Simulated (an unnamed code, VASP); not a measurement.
CuB2 in VASP and in the unnamed code

```
Cu B
1.0
     3.00866    0.00000    0.00000
    -1.50433    2.60558    0.00000
     0.00000    0.00000    2.93084
Cu B
1 2
Direct
  0.00000 0.00000 0.00000
  0.33333 0.66667 0.50000
  0.66667 0.33333 0.50000
```

Alike in both runs: task single point; functional PBEsol; k mesh 9 × 9 × 6; occupations gaussian, width 0.1 eV; no spin polarisation.

|  | VASP | unnamed code |
| --- | --- | --- |
| version | VASP 6.6.1 | unnamed code |
| potentials or method | VASP PAW PBE potentials, release 64 (Cu, B) | scalar-relativistic, plane waves, PAW |
| plane-wave cutoff (eV) | 520 | 420 |
| valence electrons in the cell | 17 | 25 |

VASP gave:

| Item | Value |
| --- | --- |
| gap on the k mesh at the Fermi level (eV) | none |
| pressure (GPa) | 17.2 |
| largest component of the traceless stress (GPa) | 12.96 |

**Question.** What did the unnamed code give for the same quantities?

**Answer.** gap on the k mesh at the Fermi level (eV): none; pressure (GPa): 16.9; largest component of the traceless stress (GPa): 13.03.

A gap of «none» marks a metal or a gap that the smearing closes. The functional is the same, so the differences come from potentials, cutoffs and numerics. The two sets of potentials don't hold the same shells in valence.

Caveats: so large a pressure means that the cell lies far from this level's equilibrium, or that cutoff or potentials fall short (VASP); the potentials were made for another functional, which shifts forces and pressure (VASP).

Time and hardware:

|  | VASP | unnamed code |
| --- | --- | --- |
| wall time | not given | 3 s |
| run on | 1 core | 1 thread |
| processor | Intel Xeon Platinum 8259CL (Skylake/Cascade Lake) | not recorded |
| launch command | `mpirun -np 1 vasp_std > vasp.out` | `dft run input.yaml --threads 1 --pin off --max-ram 1331MiB --backend cpu --events-out ev --progress --plain --runs-dir out` |

Each time is that of a single run on a shared host, so it is rough. A run may also have computed things that aren't shown. The unnamed code was a development build.
